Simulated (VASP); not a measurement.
# HfS2 with PBE: from relaxation to properties, part 4 of 7

Aim: relax HfS2 with PBE, compute its properties on that cell and hold them against experiment. The start is a computed cell from the Materials Project.

VASP 6.6.1; PBE; plane waves and PAW (Hf_pv, S).

So far, gap on the k-mesh (eV): 1.28 in steps 2, 3, 4 and 6. The relaxed cell has a = 3.647, c = 6.614 Å (conventional setting).

## Step 7: Zone-centre phonons (PBE)

Zone-centre modes test whether the atoms sit at a minimum within this cell. IBRION = 8 takes the force constants from linear response, which needs tightly converged orbitals.

Contents of INCAR:

```
SYSTEM = HfS2
PREC = Accurate
ENCUT = 400
EDIFF = 1E-08
NELM = 100
ISMEAR = 0
SIGMA = 0.05
LREAL = .FALSE.
ALGO = Normal
GGA = PE
NBANDS = 17
LORBIT = 11
LWAVE = .FALSE.
LCHARG = .FALSE.
KPAR = 2
IBRION = 8
LEPSILON = .TRUE.
ISIF = 2
```

Contents of POSCAR:

```
HfS2
1.0
    3.6470469358      0.0000000000      0.0000000000
   -1.8235234679      3.1584352952      0.0000000000
    0.0000000000      0.0000000000      6.6137491155
Hf S
1 2
Direct
    0.0000000000      0.0000000000      0.0000000000
    0.6666666700      0.3333333300      0.7819322639
    0.3333333300      0.6666666700      0.2180677361
```

Contents of KPOINTS:

```
Automatic mesh
0
Gamma
6 6 3
0 0 0
```

The projector-augmented-wave data sets are Hf_pv and S (PBE family, release 64).

Started as:

```
$ mpirun -np 2 vasp_std
```

Output:

```text
[... set-up lines as in an earlier step ...]
 entering main loop
       N       E                     dE             d eps       ncg     rms          rms(c)
DAV:   1     0.826840525636E+02    0.82684E+02   -0.94914E+03   594   0.915E+02
DAV:   2    -0.196405905895E+02   -0.10232E+03   -0.99265E+02   785   0.217E+02
DAV:   3    -0.247296285257E+02   -0.50890E+01   -0.50759E+01   767   0.437E+01
DAV:   4    -0.247999551049E+02   -0.70327E-01   -0.70263E-01   851   0.595E+00
DAV:   5    -0.248016459728E+02   -0.16909E-02   -0.16902E-02   800   0.841E-01    0.483E+01
DAV:   6    -0.230188196740E+02    0.17828E+01   -0.48836E+00   679   0.107E+01    0.363E+01
DAV:   7    -0.229857561181E+02    0.33064E-01   -0.17787E+00   745   0.766E+00    0.345E+00
DAV:   8    -0.229195114437E+02    0.66245E-01   -0.30993E-01   664   0.312E+00    0.179E+00
DAV:   9    -0.229168043144E+02    0.27071E-02   -0.28291E-02   803   0.103E+00    0.809E-01
DAV:  10    -0.229169595333E+02   -0.15522E-03   -0.32873E-03   724   0.301E-01    0.321E-01
DAV:  11    -0.229170426877E+02   -0.83154E-04   -0.14038E-04   777   0.831E-02    0.148E-01
DAV:  12    -0.229170515275E+02   -0.88399E-05   -0.34968E-05   711   0.331E-02    0.349E-02
DAV:  13    -0.229170562109E+02   -0.46834E-05   -0.10283E-05   677   0.183E-02    0.134E-02
DAV:  14    -0.229170567166E+02   -0.50562E-06   -0.11054E-06   784   0.691E-03    0.581E-03
DAV:  15    -0.229170567863E+02   -0.69765E-07   -0.10357E-07   771   0.191E-03    0.190E-03
DAV:  16    -0.229170568155E+02   -0.29122E-07   -0.43017E-08   671   0.120E-03    0.208E-03
DAV:  17    -0.229170568067E+02    0.87430E-08   -0.16194E-09   585   0.217E-04
   1 F= -.22917057E+02 E0= -.22917057E+02  d E =-.128567E-21
 Linear response reoptimize wavefunctions to high precision
DAV:   1    -0.229170568097E+02   -0.30236E-08   -0.88698E-10   513   0.179E-04
DAV:   2    -0.229170568098E+02   -0.53660E-10   -0.87869E-11   399   0.727E-05
 Linear response G [H, r] |phi>, progress :
  Direction:   1
       N       E                     dE             d eps       ncg     rms
RMM:   1    -0.767611433565E+02   -0.76761E+02    0.12233E+03   740   0.218E+02
RMM:   2    -0.887677247587E+02   -0.12007E+02   -0.62533E+01  1158   0.372E+01
RMM:   3    -0.891589424567E+02   -0.39122E+00   -0.43416E+00  1189   0.964E+00
RMM:   4    -0.891313846666E+02    0.27558E-01   -0.29884E-01  1251   0.263E+00
RMM:   5    -0.891301521784E+02    0.12325E-02   -0.42181E-02  1320   0.758E-01
RMM:   6    -0.891302747305E+02   -0.12255E-03   -0.37757E-03  1282   0.222E-01
RMM:   7    -0.891302238754E+02    0.50855E-04   -0.50981E-04  1309   0.692E-02
RMM:   8    -0.891302210253E+02    0.28501E-05   -0.47465E-03  1324   0.230E-02
RMM:   9    -0.891302040893E+02    0.16936E-04   -0.97764E-04  1291   0.913E-03
RMM:  10    -0.891301991658E+02    0.49234E-05   -0.16212E-05  1222   0.538E-03
RMM:  11    -0.891301994077E+02   -0.24193E-06   -0.32916E-04  1202   0.419E-03
RMM:  12    -0.891301994441E+02   -0.36312E-07   -0.23462E-04  1154   0.388E-03
RMM:  13    -0.891301993769E+02    0.67158E-07   -0.22220E-04  1105   0.378E-03
RMM:  14    -0.891301994315E+02   -0.54605E-07   -0.28016E-04  1052   0.374E-03
RMM:  15    -0.891301994987E+02   -0.67204E-07   -0.18385E-04  1015   0.374E-03
 Linear response G [H, r] |phi>, progress :
  Direction:   2
       N       E                     dE             d eps       ncg     rms
RMM:   1    -0.780410562538E+02   -0.78041E+02    0.11747E+03   736   0.216E+02
RMM:   2    -0.908559047847E+02   -0.12815E+02   -0.61345E+01  1154   0.367E+01
RMM:   3    -0.911375687047E+02   -0.28166E+00   -0.46600E+00  1202   0.100E+01
RMM:   4    -0.911315008477E+02    0.60679E-02   -0.29906E-01  1233   0.266E+00
RMM:   5    -0.911318334518E+02   -0.33260E-03   -0.42291E-02  1326   0.765E-01
RMM:   6    -0.911320374809E+02   -0.20403E-03   -0.36194E-03  1288   0.203E-01
RMM:   7    -0.911317358072E+02    0.30167E-03   -0.28469E-02  1332   0.580E-02
RMM:   8    -0.911318781747E+02   -0.14237E-03   -0.54378E-03  1297   0.189E-02
RMM:   9    -0.911318998088E+02   -0.21634E-04   -0.33814E-03  1309   0.900E-03
RMM:  10    -0.911318874627E+02    0.12346E-04   -0.20731E-03  1238   0.601E-03
RMM:  11    -0.911318837121E+02    0.37506E-05   -0.14288E-03  1182   0.511E-03
RMM:  12    -0.911318801137E+02    0.35984E-05   -0.13033E-03  1131   0.487E-03
RMM:  13    -0.911318810264E+02   -0.91273E-06   -0.13005E-03  1087   0.480E-03
RMM:  14    -0.911318810378E+02   -0.11408E-07   -0.13183E-03  1047   0.478E-03
 Linear response G [H, r] |phi>, progress :
  Direction:   3
       N       E                     dE             d eps       ncg     rms
RMM:   1    -0.749661820283E+02   -0.74966E+02    0.11609E+03   776   0.211E+02
RMM:   2    -0.888517810774E+02   -0.13886E+02   -0.54917E+01  1150   0.356E+01
RMM:   3    -0.890689565226E+02   -0.21718E+00   -0.43355E+00  1188   0.972E+00
RMM:   4    -0.890599019179E+02    0.90546E-02   -0.26906E-01  1242   0.243E+00
RMM:   5    -0.890606823423E+02   -0.78042E-03   -0.37351E-02  1294   0.721E-01
RMM:   6    -0.890607124166E+02   -0.30074E-04   -0.27938E-03  1268   0.180E-01
RMM:   7    -0.890607349869E+02   -0.22570E-04   -0.46762E-04  1289   0.564E-02
RMM:   8    -0.890607350614E+02   -0.74483E-07   -0.87691E-05  1276   0.165E-02
RMM:   9    -0.890607353479E+02   -0.28658E-06   -0.59780E-05  1267   0.670E-03
RMM:  10    -0.890607353836E+02   -0.35674E-07    0.16999E-05  1197   0.384E-03
RMM:  11    -0.890607354055E+02   -0.21840E-07    0.44126E-05  1100   0.296E-03
RMM:  12    -0.890607354126E+02   -0.71376E-08   -0.12899E-05  1038   0.277E-03
RMM:  13    -0.890607354383E+02   -0.25703E-07    0.47945E-06   996   0.272E-03
RMM:  14    -0.890607354334E+02    0.49434E-08   -0.83705E-06   966   0.270E-03
 Linear response to external field (no local field effect), progress :
  Direction:   1
       N       E                     dE             d eps       ncg     rms          rms(c)
RMM:   1    -0.185869640752E+01   -0.18587E+01   -0.11300E+01  1281   0.574E+00
RMM:   2    -0.199294792015E+01   -0.13425E+00   -0.67917E-02  1010   0.103E+00
RMM:   3    -0.199489832800E+01   -0.19504E-02   -0.43841E-03   979   0.162E-01
RMM:   4    -0.199501693572E+01   -0.11861E-03   -0.46086E-04  1074   0.399E-02
RMM:   5    -0.199502402939E+01   -0.70937E-05   -0.26174E-05  1080   0.969E-03
RMM:   6    -0.199502482203E+01   -0.79265E-06   -0.67379E-06  1089   0.278E-03
RMM:   7    -0.199502488171E+01   -0.59676E-07   -0.33196E-06   955   0.104E-03
RMM:   8    -0.199502490379E+01   -0.22079E-07   -0.33065E-06   831   0.587E-04
RMM:   9    -0.199502489644E+01    0.73464E-08   -0.75386E-06   763   0.451E-04
[...]
RMM:   1    -0.224519149182E+00   -0.22452E+00    0.36748E+00  1339   0.118E+01
RMM:   2    -0.225881969912E+00   -0.13628E-02   -0.37079E-02  1783   0.126E+00    0.507E-01
RMM:   3    -0.225221087077E+00    0.66088E-03   -0.16423E-03  2315   0.205E-01    0.213E-01
RMM:   4    -0.224732303570E+00    0.48878E-03   -0.16002E-04  2413   0.751E-02    0.135E-01
RMM:   5    -0.224259671668E+00    0.47263E-03   -0.41058E-05  2296   0.479E-02    0.118E-02
RMM:   6    -0.224226243359E+00    0.33428E-04   -0.62066E-06  2515   0.110E-02    0.548E-03
RMM:   7    -0.224233544457E+00   -0.73011E-05   -0.12203E-06  2474   0.466E-03    0.504E-03
RMM:   8    -0.224227424448E+00    0.61200E-05    0.14959E-06  2501   0.187E-03    0.153E-03
RMM:   9    -0.224227443312E+00   -0.18863E-07    0.29046E-07  2654   0.730E-04    0.106E-04
RMM:  10    -0.224227495622E+00   -0.52310E-07   -0.22456E-08  2752   0.289E-04    0.834E-05
RMM:  11    -0.224227598893E+00   -0.10327E-06    0.75126E-08  2703   0.157E-04    0.594E-05
RMM:  12    -0.224227555846E+00    0.43047E-07    0.50051E-08  2722   0.104E-04    0.150E-05
RMM:  13    -0.224227523935E+00    0.31911E-07    0.47112E-08  2754   0.808E-05    0.845E-06
RMM:  14    -0.224227515597E+00    0.83377E-08    0.17252E-08  2706   0.696E-05    0.644E-06
 first order change of Fermi-energy   0.11684E-03
 force on displaced ion       1 direction 1 :  -3.192   0.000   0.000
 Born effective charge ion    1 direction 1 :   7.224   0.000   0.000
 Linear response progress:
  Degree of freedom:   2/  4
       N       E                     dE             d eps       ncg     rms          rms(c)
RMM:   1    -0.257036592358E+00   -0.25704E+00    0.36121E+00   687   0.116E+01
RMM:   2    -0.260043260873E+00   -0.30067E-02   -0.37295E-02   901   0.128E+00    0.428E-01
RMM:   3    -0.258813624580E+00    0.12296E-02   -0.21537E-03  1131   0.238E-01    0.213E-01
RMM:   4    -0.258159023053E+00    0.65460E-03   -0.22068E-04  1155   0.826E-02    0.142E-01
RMM:   5    -0.257564512839E+00    0.59451E-03   -0.22981E-04  1144   0.837E-02    0.208E-02
RMM:   6    -0.257585099543E+00   -0.20587E-04   -0.40825E-05  1200   0.214E-02    0.166E-02
RMM:   7    -0.257643283061E+00   -0.58184E-04   -0.12997E-05  1142   0.130E-02    0.954E-03
RMM:   8    -0.257625961914E+00    0.17321E-04   -0.20385E-06  1174   0.565E-03    0.437E-03
RMM:   9    -0.257626316776E+00   -0.35486E-06    0.15358E-06  1275   0.217E-03    0.184E-03
RMM:  10    -0.257628725869E+00   -0.24091E-05   -0.10774E-06  1201   0.109E-03    0.519E-04
RMM:  11    -0.257629078169E+00   -0.35230E-06   -0.31692E-06  1265   0.469E-04    0.292E-04
RMM:  12    -0.257628604419E+00    0.47375E-06   -0.12682E-06  1333   0.236E-04    0.320E-05
RMM:  13    -0.257628736440E+00   -0.13202E-06   -0.63136E-07  1293   0.138E-04    0.404E-05
RMM:  14    -0.257628698107E+00    0.38333E-07   -0.11641E-07  1389   0.926E-05    0.628E-06
RMM:  15    -0.257628706668E+00   -0.85615E-08   -0.18255E-07  1313   0.736E-05    0.971E-06
RMM:  16    -0.257628696755E+00    0.99136E-08   -0.36005E-08  1349   0.633E-05    0.656E-06
 first order change of Fermi-energy  -0.35265E-04
 force on displaced ion       1 direction 3 :   0.000   0.000 -15.913
 Born effective charge ion    1 direction 3 :  -0.000   0.000   1.445
 Linear response progress:
  Degree of freedom:   3/  4
       N       E                     dE             d eps       ncg     rms          rms(c)
RMM:   1    -0.103739634261E+00   -0.10374E+00    0.27195E-02  4727   0.193E+00
RMM:   2    -0.104582559738E+00   -0.84293E-03   -0.26288E-03  3190   0.315E-01    0.462E-01
RMM:   3    -0.105044110562E+00   -0.46155E-03   -0.40845E-04  3281   0.104E-01    0.275E-01
RMM:   4    -0.105842535122E+00   -0.79842E-03   -0.35984E-04  3218   0.945E-02    0.268E-02
RMM:   5    -0.105655204754E+00    0.18733E-03   -0.24348E-05  3334   0.261E-02    0.154E-02
RMM:   6    -0.105646954799E+00    0.82500E-05   -0.18530E-06  3557   0.724E-03    0.748E-03
RMM:   7    -0.105685697182E+00   -0.38742E-04   -0.96891E-07  3253   0.427E-03    0.200E-03
RMM:   8    -0.105671281061E+00    0.14416E-04    0.65289E-08  3098   0.171E-03    0.862E-04
RMM:   9    -0.105672800616E+00   -0.15196E-05   -0.76849E-08  3666   0.539E-04    0.123E-04
RMM:  10    -0.105673153775E+00   -0.35316E-06    0.44666E-07  3529   0.207E-04    0.580E-05
RMM:  11    -0.105673084472E+00    0.69303E-07    0.53993E-07  3845   0.126E-04    0.308E-05
RMM:  12    -0.105673103114E+00   -0.18642E-07    0.55825E-07  3590   0.936E-05    0.404E-05
RMM:  13    -0.105673142790E+00   -0.39676E-07    0.65700E-07  3922   0.830E-05    0.670E-06
RMM:  14    -0.105673142011E+00    0.77951E-09    0.66368E-07  3882   0.804E-05    0.185E-05
RMM:  15    -0.105673139600E+00    0.24111E-08    0.64485E-07  3777   0.793E-05    0.298E-06
RMM:  16    -0.105673141030E+00   -0.14307E-08    0.63638E-07  3411   0.790E-05    0.290E-06
RMM:  17    -0.105673140733E+00    0.29674E-09    0.63963E-07  3368   0.790E-05    0.149E-06
RMM:  18    -0.105673140899E+00   -0.16504E-09    0.63982E-07  3375   0.790E-05    0.537E-07
RMM:  19    -0.105673140806E+00    0.92214E-10    0.64033E-07  3385   0.790E-05    0.336E-07
RMM:  20    -0.105673140747E+00    0.59034E-10    0.64011E-07  3414   0.790E-05    0.252E-07
RMM:  21    -0.105673140736E+00    0.11557E-10    0.64010E-07  3423   0.790E-05    0.246E-07
RMM:  22    -0.105673140808E+00   -0.72279E-10    0.64014E-07  3461   0.790E-05    0.127E-07
RMM:  23    -0.105673140414E+00    0.39379E-09    0.64014E-07  3467   0.790E-05    0.109E-07
RMM:  24    -0.105673140840E+00   -0.42577E-09    0.64050E-07  3489   0.790E-05    0.964E-08
 first order change of Fermi-energy   0.14621E-04
 force on displaced ion       2 direction 1 :  -4.549  -0.001   0.000
 Born effective charge ion    2 direction 1 :  -3.800   0.000   0.000
 Linear response progress:
  Degree of freedom:   4/  4
       N       E                     dE             d eps       ncg     rms          rms(c)
RMM:   1    -0.128107905317E+00   -0.12811E+00    0.19987E-02  1411   0.189E+00
RMM:   2    -0.126792966595E+00    0.13149E-02   -0.23711E-03   960   0.297E-01    0.554E-01
RMM:   3    -0.126949086098E+00   -0.15612E-03   -0.64719E-04   958   0.943E-02    0.299E-01
RMM:   4    -0.127216132672E+00   -0.26705E-03   -0.22139E-04  1013   0.497E-02    0.654E-02
RMM:   5    -0.127203816622E+00    0.12316E-04   -0.57301E-06  1026   0.176E-02    0.140E-02
RMM:   6    -0.127177008925E+00    0.26808E-04   -0.63840E-06  1001   0.558E-03    0.693E-03
RMM:   7    -0.127172607179E+00    0.44017E-05   -0.27267E-06  1051   0.249E-03    0.170E-03
RMM:   8    -0.127181604447E+00   -0.89973E-05   -0.52393E-07  1044   0.111E-03    0.443E-04
RMM:   9    -0.127181195999E+00    0.40845E-06    0.15760E-07  1056   0.340E-04    0.276E-04
RMM:  10    -0.127180397597E+00    0.79840E-06   -0.42101E-07  1022   0.241E-04    0.143E-04
RMM:  11    -0.127180558618E+00   -0.16102E-06   -0.37131E-07  1074   0.117E-04    0.702E-05
RMM:  12    -0.127180676945E+00   -0.11833E-06   -0.50234E-07  1096   0.872E-05    0.227E-05
RMM:  13    -0.127180595888E+00    0.81057E-07   -0.47305E-07  1140   0.728E-05    0.137E-05
RMM:  14    -0.127180612862E+00   -0.16974E-07   -0.52803E-07  1128   0.676E-05    0.412E-06
RMM:  15    -0.127180611906E+00    0.95545E-09   -0.50604E-07  1053   0.658E-05    0.246E-06
RMM:  16    -0.127180610115E+00    0.17910E-08   -0.52030E-07   951   0.656E-05    0.981E-07
RMM:  17    -0.127180610293E+00   -0.17815E-09   -0.51954E-07   924   0.656E-05    0.449E-07
RMM:  18    -0.127180610642E+00   -0.34844E-09   -0.52430E-07   921   0.655E-05    0.279E-07
RMM:  19    -0.127180611056E+00   -0.41441E-09   -0.51039E-07   933   0.656E-05    0.272E-07
RMM:  20    -0.127180610687E+00    0.36944E-09   -0.48886E-07   939   0.656E-05    0.272E-07
RMM:  21    -0.127180610750E+00   -0.62727E-10   -0.48415E-07   940   0.656E-05    0.262E-07
 first order change of Fermi-energy   0.16227E+01
 force on displaced ion       2 direction 3 :   0.000  -0.000  -9.866
 Born effective charge ion    2 direction 3 :   0.000   0.000  -0.726
 Born effective charges drift removed
 Linear response finished
```

It took 6.6 min on 2 MPI ranks of AMD EPYC 7R43, shared host; peak memory 0.46 GiB; 13 min of CPU time.

[end of part 4 of 7]

[Lines on the potential files, build, host, timing and source positions are cut from VASP's logs without a mark.]

[Logs are printed without paths, hosts, clocks, repeated set-up lines and the standing remarks that a program may print on its own settings, such as how far it seeks lower states.]

[Hosts, paths, dates, database ids (printed as entryN), source tags and the programs' standing remarks are cut or masked in the printed files.]

[A measured line is paired with the nearest computed mode of its activity, which favours agreement.]

[In band tables of VASP the shares of atoms and orbitals are scaled to a sum of 1 inside the atoms' spheres.]
